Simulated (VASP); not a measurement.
Here is a VASP 6.6.1 calculation.

INCAR

```
SYSTEM = Sr4Bi2O
ALGO = Fast
EDIFF = 1E-6
ENCUT = 520
GGA = PE
ISIF = 2
ISMEAR = 0
LASPH = .True.
LCHARG = .False.
LREAL = .False.
LWAVE = .False.
NBANDS = 47
NELM = 100
PREC = Accurate
SIGMA = 0.1
```

KPOINTS

```
k-points
0
Gamma
  6 6 6
  0 0 0
```

Contents of POSCAR:

```
Sr4Bi2O
1.0
   -2.5150220000      2.5150220000      8.8260870000
    2.5150220000     -2.5150220000      8.8260870000
    2.5150220000      2.5150220000     -8.8260870000
Sr Bi O
4 2 1
Direct
    0.8349680000      0.8349680000      0.0000000000
    0.1702300000      0.1702300000      0.0000000000
    0.9980810000      0.4980810000      0.5000000000
    0.4980810000      0.9980810000      0.5000000000
    0.6377850000      0.6377850000      0.0000000000
    0.3602600000      0.3602600000      0.0000000000
    0.9901960000      0.9901960000      0.0000000000
```

Potentials or basis: VASP PAW PBE potentials, release 64 (Sr_sv, Bi_d, O).

Run with:

```sh
$ cat potpaw_PBE.64/Sr_sv/POTCAR potpaw_PBE.64/Bi_d/POTCAR potpaw_PBE.64/O/POTCAR > POTCAR
$ mpirun -np 1 vasp_std > vasp.out
```

**Question.** Predict the largest force.

**Answer.** 0.033 eV/Å.

**Question.** Predict the pressure.

**Answer.** 0.5 GPa.

Forces in eV/Å, atoms in the order of the input:
```
Sr   0.000  0.000 -0.004
Sr   0.000  0.000  0.020
Sr   0.000  0.000  0.008
Sr   0.000  0.000  0.008
Bi   0.000  0.000  0.032
Bi   0.000  0.000 -0.033
O    0.000  0.000 -0.029
```

The PBE single point behind this (7 atoms in its input) took 30 min of wall time on one MPI rank of Intel Xeon Platinum 8488C (Sapphire Rapids). The host was shared, so the time is rough.
